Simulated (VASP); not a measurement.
# TiAs (P4/mmm) in VASP: further runs

The runs below take TiAs through relaxation of cell and atoms, single point, with PBE+D3(BJ).

All numbers are computed with VASP 6.6.1; they aren't measurements. Logs are shortened: lines on timing, memory, paths and dates and some standing lists are left out, and cuts for length are marked.

**1. The structure**

It takes space group P4/mmm (No. 123, tetragonal). Conventional cell: a = 3.587 Å, b = 3.587 Å, c = 2.819 Å, α = 90.00°, β = 90.00°, γ = 90.00°. Ti (site symmetry 4/mmm) is surrounded by 4 As at 2.54 Å and 2 Ti at 2.82 Å. Around As (site symmetry 4/mmm) lie 4 Ti at 2.54 Å and 2 As at 2.82 Å.

The cell was built by a generator and needn't be a form met in nature.

**2. Relaxation of cell and atoms, PBE+D3(BJ)**

File INCAR:

```
PREC = Accurate ; ENCUT = 600
EDIFF = 1E-6 ; ISMEAR = 0
SIGMA = 0.1 ; LREAL = False
LASPH = True ; NELM = 100
ALGO = Normal ; ISIF = 3
LWAVE = False ; LCHARG = False
GGA = PE ; IVDW = 12
IBRION = 2 ; NSW = 100
EDIFFG = -0.01
```

File KPOINTS:

```
Automatic mesh
0
Gamma
  16 16 20
```

File POSCAR:

```
TiAs
1.0
    3.5873168289      0.0000000000      0.0000000000
    0.0000000000      3.5873168289      0.0000000000
    0.0000000000      0.0000000000      2.8187381514
Ti As
1 1
Direct
    0.0000000000      0.0000000000      0.0000000000
    0.5000000000      0.5000000000      0.0000000000
```

Potentials or basis: VASP PAW PBE potentials, release 64 (Ti_sv, As).

The run is started by

```
$ cat potpaw_PBE.64/Ti_sv/POTCAR potpaw_PBE.64/As/POTCAR > POTCAR
$ mpirun -np 1 vasp_std > vasp.out
```

OUTCAR:

```text
PREC = Accurate
   ENCUT = 600
   EDIFF = 1E-6
   ISMEAR = 0
   LREAL = False
   LASPH = True
   NELM = 100
   ISIF = 3
   GGA = PE
   IVDW = 12
   IBRION = 2
   NSW = 100
   EDIFFG = -0.01
 IVDW          = 12

 ion  position               nearest neighbor table
   1  0.000  0.000  0.000-   2 2.54   2 2.54   2 2.54   2 2.54
   2  0.500  0.500  0.000-   1 2.54   1 2.54   1 2.54   1 2.54

  LATTYP: Found a simple tetragonal cell.
 ALAT       =     3.5873168289
 C/A-ratio  =     0.7857511020

  Lattice vectors:

 A1 = (   3.5873168289,   0.0000000000,   0.0000000000)
 A2 = (   0.0000000000,   3.5873168289,   0.0000000000)
 A3 = (   0.0000000000,   0.0000000000,   2.8187381514)

Analysis of symmetry for initial positions (statically):
=====================================================================
 Subroutine PRICEL returns:
 Original cell was already a primitive cell.

 Routine SETGRP: Setting up the symmetry group for a
 simple tetragonal supercell.

 Subroutine GETGRP returns: Found 16 space group operations
 (whereof 16 operations were pure point group operations)
 out of a pool of 16 trial point group operations.

The static configuration has the point symmetry D_4h.

Analysis of symmetry for dynamics (positions and initial velocities):
=====================================================================
 Subroutine PRICEL returns:
 Original cell was already a primitive cell.

 Routine SETGRP: Setting up the symmetry group for a
 simple tetragonal supercell.

 Subroutine GETGRP returns: Found 16 space group operations
 (whereof 16 operations were pure point group operations)
 out of a pool of 16 trial point group operations.

The dynamic configuration has the point symmetry D_4h.

 Subroutine INISYM returns: Found 16 space group operations
 (whereof 16 operations are pure point group operations),
 and found     1 'primitive' translations

----------------------------------------------------------------------------------------

                                     Primitive cell

  volume of cell :      36.2739

  direct lattice vectors                    reciprocal lattice vectors
     3.587316829  0.000000000  0.000000000     0.278759878  0.000000000  0.000000000
     0.000000000  3.587316829  0.000000000     0.000000000  0.278759878  0.000000000
     0.000000000  0.000000000  2.818738151     0.000000000  0.000000000  0.354768675

  length of vectors
     3.587316829  3.587316829  2.818738151     0.278759878  0.278759878  0.354768675

  position of ions in fractional coordinates (direct lattice)
     0.000000000  0.000000000  0.000000000
     0.500000000  0.500000000  0.000000000

  ion indices of the primitive-cell ions
   primitive index   ion index
                 1           1
                 2           2

----------------------------------------------------------------------------------------

 KPOINTS: Automatic mesh

Automatic generation of k-mesh.
 Grid dimensions read from file:
 generate k-points for:   16   16   20

 Generating k-lattice:

  Cartesian coordinates                     Fractional coordinates (reciprocal lattice)
     0.017422492  0.000000000  0.000000000     0.062500000  0.000000000  0.000000000
     0.000000000  0.017422492  0.000000000     0.000000000  0.062500000  0.000000000
     0.000000000  0.000000000  0.017738434     0.000000000  0.000000000  0.050000000

  Length of vectors
     0.017422492  0.017422492  0.017738434

  Shift w.r.t. Gamma in fractional coordinates (k-lattice)
     0.000000000  0.000000000  0.000000000

 Subroutine IBZKPT returns following result:
 ===========================================

 Found    495 irreducible k-points:

 Following reciprocal coordinates:
            Coordinates               Weight
  0.000000  0.000000  0.000000      1.000000
  0.062500  0.000000  0.000000      4.000000
  0.125000  0.000000  0.000000      4.000000
  0.187500  0.000000  0.000000      4.000000
  0.250000  0.000000  0.000000      4.000000
  0.312500  0.000000  0.000000      4.000000
[... 16 lines left out ...]
  0.437500  0.125000  0.000000      8.000000
  0.500000  0.125000  0.000000      4.000000
 [... further k-points ...]
   k-points           NKPTS =    495   k-points in BZ     NKDIM =    495   number of bands    NBANDS=     12
   number of dos      NEDOS =    301   number of ions     NIONS =      2
   total plane-waves  NPLWV =  21600
   dimension x,y,z NGX =    30 NGY =   30 NGZ =   24
   dimension x,y,z NGXF=    60 NGYF=   60 NGZF=   48
   ions per type =               1   1
   NGX,Y,Z   is equivalent  to a cutoff of  13.90, 13.90, 14.15 a.u.
   NGXF,Y,Z  is equivalent  to a cutoff of  27.81, 27.81, 28.31 a.u.
 SYSTEM =  unknown system
   PREC   = accura    normal or accurate (medium, high low for compatibility)
   ISTART =      0    job   : 0-new  1-cont  2-samecut
   ICHARG =      2    charge: 1-file 2-atom 10-const
   ISPIN  =      1    spin polarized calculation?
   LNONCOLLINEAR =      F non collinear calculations
   LSORBIT =      F    spin-orbit coupling
   LASPH  =      T    aspherical Exc in radial PAW
   ENCUT  =  600.0 eV  44.10 Ry    6.64 a.u.   7.16  7.16  5.63*2*pi/ulx,y,z
   NELM   =    100;   NELMIN=  2; NELMDL= -5     # of ELM steps
   EDIFF  = 0.1E-05   stopping-criterion for ELM
   LREAL  =      F    real-space projection
   EDIFFG = -.1E-01   stopping-criterion for IOM
   NSW    =    100    number of steps for IOM
   IBRION =      2    ionic relax: 0-MD 1-quasi-New 2-CG
   NFREE  =      1    steps in history (QN), initial steepest desc. (CG)
   ISIF   =      3    stress and relaxation
   ISYM   =      2    0-nonsym 1-usesym 2-fastsym
   POTIM  = 0.5000    time-step for ionic-motion
   TEBEG  =    0.0;   TEEND  =   0.0 temperature during run
   PSTRESS=    0.0 pullay stress
   NELECT =      17.0000    total number of electrons
   NUPDOWN=      -1.0000    fix difference up-down
   EMIN   =  10.00;   EMAX   =-10.00  energy-range for DOS
   EFERMI =   0.00;   METHOD = LEGACY
   ISMEAR =     0;   SIGMA  =   0.10  broadening in eV -4-tet -1-fermi 0-gaus
   EFERMI_NEDOS =   21; number of points for ismear=-14 and -15
   IALGO  =     38    algorithm
   IMIX   =      4    mixing-type and parameters
     AMIX     =   0.40;   BMIX     =  1.00
     AMIX_MAG =   1.60;   BMIX_MAG =  1.00
  volume/ion in A,a.u.               =      18.14       122.39
  Fermi-wavevector in a.u.,A,eV,Ry     =   1.271627  2.403027 22.001100  1.617035
  Thomas-Fermi vector in A             =   2.404550
   LORBIT       =      0    0 simple, 1 ext, 2 COOP (PROOUT), +10 PAW based schemes
   GGA     = PE    functional components
   LHFCALC =     F    Hartree Fock is set to
   AEXX    =    0.0000 exact exchange contribution
   IVDW    =    12    specifies the selected vdW correction
   LEPSILON=     F    determine dielectric tensor
   LRPA    =     F    only Hartree local field effects (RPA)
 conjugate gradient relaxation of ions
 non-spin polarized calculation
 Gauss-broadening in eV      SIGMA  =   0.10
  energy-cutoff  :      600.00
  volume of cell :       36.27
 maximum number of plane-waves:      1236
 NGX is ok and might be reduce to    30
   NGX = 15   NGY = 15   NGZ = 11

--------------------------------------- Ionic step        1  -------------------------------------------

 number of electron      16.9999999 magnetization

 Free energy of the ion-electron system (eV)
  ---------------------------------------------------
  ext. energy  EPLUGINS =         0.00000000
  ---------------------------------------------------
  free energy    TOTEN  =       -12.95424769 eV

  energy without entropy =      -12.94388510  energy(sigma->0) =      -12.94906640

------------------------ aborting loop because EDIFF is reached ----------------------------------------

 Edisp (eV)   -1.07471

 E8    (eV) :    -0.4841

  FORCE on cell =-STRESS in cart. coord.  units (eV):
  Direction    XX          YY          ZZ          XY          YZ          ZX
  --------------------------------------------------------------------------------------
  -------------------------------------------------------------------------------------
  Total       0.00325     0.00325    -0.10180     0.00000     0.00000     0.00000
  in kB       0.14353     0.14353    -4.49625     0.00000     0.00000     0.00000
  external pressure =       -1.40 kB  Pullay stress =        0.00 kB
[... 61 lines left out ...]
  energy  without entropy=      -14.0188178544  energy(sigma->0) =      -14.02396455

--------------------------------------- Ionic step        3  -------------------------------------------

 number of electron      16.9999999 magnetization

 Free energy of the ion-electron system (eV)
  ---------------------------------------------------
  ext. energy  EPLUGINS =         0.00000000
  ---------------------------------------------------
  free energy    TOTEN  =       -12.95128118 eV

  energy without entropy =      -12.94100630  energy(sigma->0) =      -12.94614374

 E-fermi :   7.6240     XC(G=0): -10.9949

 val. band max:        7.6238860923   @ k =   0.1250   0.0625   0.5000
 cond. band min:       7.6266025348   @ k =   0.5000   0.1875   0.3000
 fundamental gap:      0.0027164425
 Fermi energy:         7.6240190853

 k-point     1 :       0.0000    0.0000    0.0000
  band No.  band energies     occupation
      1     -49.5512      2.00000
      2     -25.8873      2.00000
      3     -25.8873      2.00000
      4     -25.4637      2.00000
      5      -5.7256      2.00000
      6       5.8964      2.00000
      7       5.9886      2.00000
      8       6.2436      2.00000
      9       6.2436      2.00000
     10       7.8764      0.00036
     11       9.7225      0.00000
     12       9.7225      0.00000
[... 331 lines left out ...]
 k-point    24 :       0.5000    0.1250    0.0000
  band No.  band energies     occupation
      1     -49.5473      2.00000
      2     -25.9483      2.00000
      3     -25.8847      2.00000
      4     -25.4602      2.00000
      5      -4.5211      2.00000
      6       1.3103      2.00000
      7       4.0051      2.00000
      8       6.3369      2.00000
      9       8.8991      0.00000
     10       8.9874      0.00000
     11       9.7149      0.00000
     12      11.0276      0.00000

 [... further k-points ...]

------------------------ aborting loop because EDIFF is reached ----------------------------------------

 Edisp (eV)   -1.07784

 E8    (eV) :    -0.4855

  FORCE on cell =-STRESS in cart. coord.  units (eV):
  Direction    XX          YY          ZZ          XY          YZ          ZX
  --------------------------------------------------------------------------------------
  -------------------------------------------------------------------------------------
  Total       0.01156     0.01156    -0.01587     0.00000    -0.00000     0.00000
  in kB       0.51216     0.51216    -0.70324     0.00000    -0.00000     0.00000
  external pressure =        0.11 kB  Pullay stress =        0.00 kB
[... 17 lines left out ...]
  FREE ENERGIE OF THE ION-ELECTRON SYSTEM (eV)
  ---------------------------------------------------
  free  energy   TOTEN  =       -14.0291191484 eV

  energy  without entropy=      -14.0188442660  energy(sigma->0) =      -14.02398171

 reached required accuracy - stopping structural energy minimisation
```

Run time: 3.5 min. Hardware: 1 thread of Intel Xeon 6975P-C (Granite Rapids), shared host; peak memory 0.44 GiB.

What came out:

- Free energy: -14.0291 eV
- Relaxed volume: 18.08 Å³/atom
- Relaxed cell: a = 3.588 Å, b = 3.588 Å, c = 2.810 Å, α = 90.00°, β = 90.00°, γ = 90.00°
- Space group after relaxing (to 0.05 Å): P4/mmm (No. 123)
- Energy gained by relaxing: 0.1 meV/atom
- Ionic steps: 3
- Pressure after relaxing: 0.0 GPa
- Band gap on the k mesh: none (metal or under the smearing width)
- Dispersion energy per atom: -0.539 eV

Step by step:
```csv
step,energy change (eV),largest force (eV/Å),pressure (GPa),volume (Å³)
1,0.0000,0.0000,-0.14,36.27
2,-0.0002,0.0000,0.01,36.19
3,-0.0002,0.0000,0.01,36.17
```

Final structure:
```
CELL_PARAMETERS angstrom
3.58768 0.00000 0.00000
0.00000 3.58768 0.00000
0.00000 0.00000 2.80991
ATOMIC_POSITIONS crystal
Ti 0.00000 0.00000 0.00000
As 0.50000 0.50000 0.00000
```

Levels at points of the mesh, in eV from the Fermi level:
| k point | band 6 | band 7 | band 8 | band 9 | band 10 | band 11 |
| --- | --- | --- | --- | --- | --- | --- |
| (0.00, 0.00, 0.00) | -1.73 | -1.64 | -1.38 | -1.38 | 0.25 | 2.10 |
| (0.50, 0.00, 0.00) | -6.51 | -3.40 | -1.30 | 1.20 | 1.32 | 2.15 |
| (0.50, 0.50, 0.00) | -4.73 | -4.73 | -1.45 | 1.57 | 1.78 | 1.78 |
| (0.00, 0.00, 0.50) | -5.86 | -0.62 | -0.20 | -0.20 | 0.65 | 0.86 |
| (0.50, 0.00, 0.50) | -5.62 | -4.14 | -2.18 | 0.11 | 0.80 | 1.23 |
| (0.50, 0.50, 0.50) | -4.10 | -2.06 | -2.06 | -1.74 | -1.74 | 1.80 |

Caveat: pairwise dispersion overbinds metals, which lowers pressure and volume.

(Continued in part 2 of 2.)
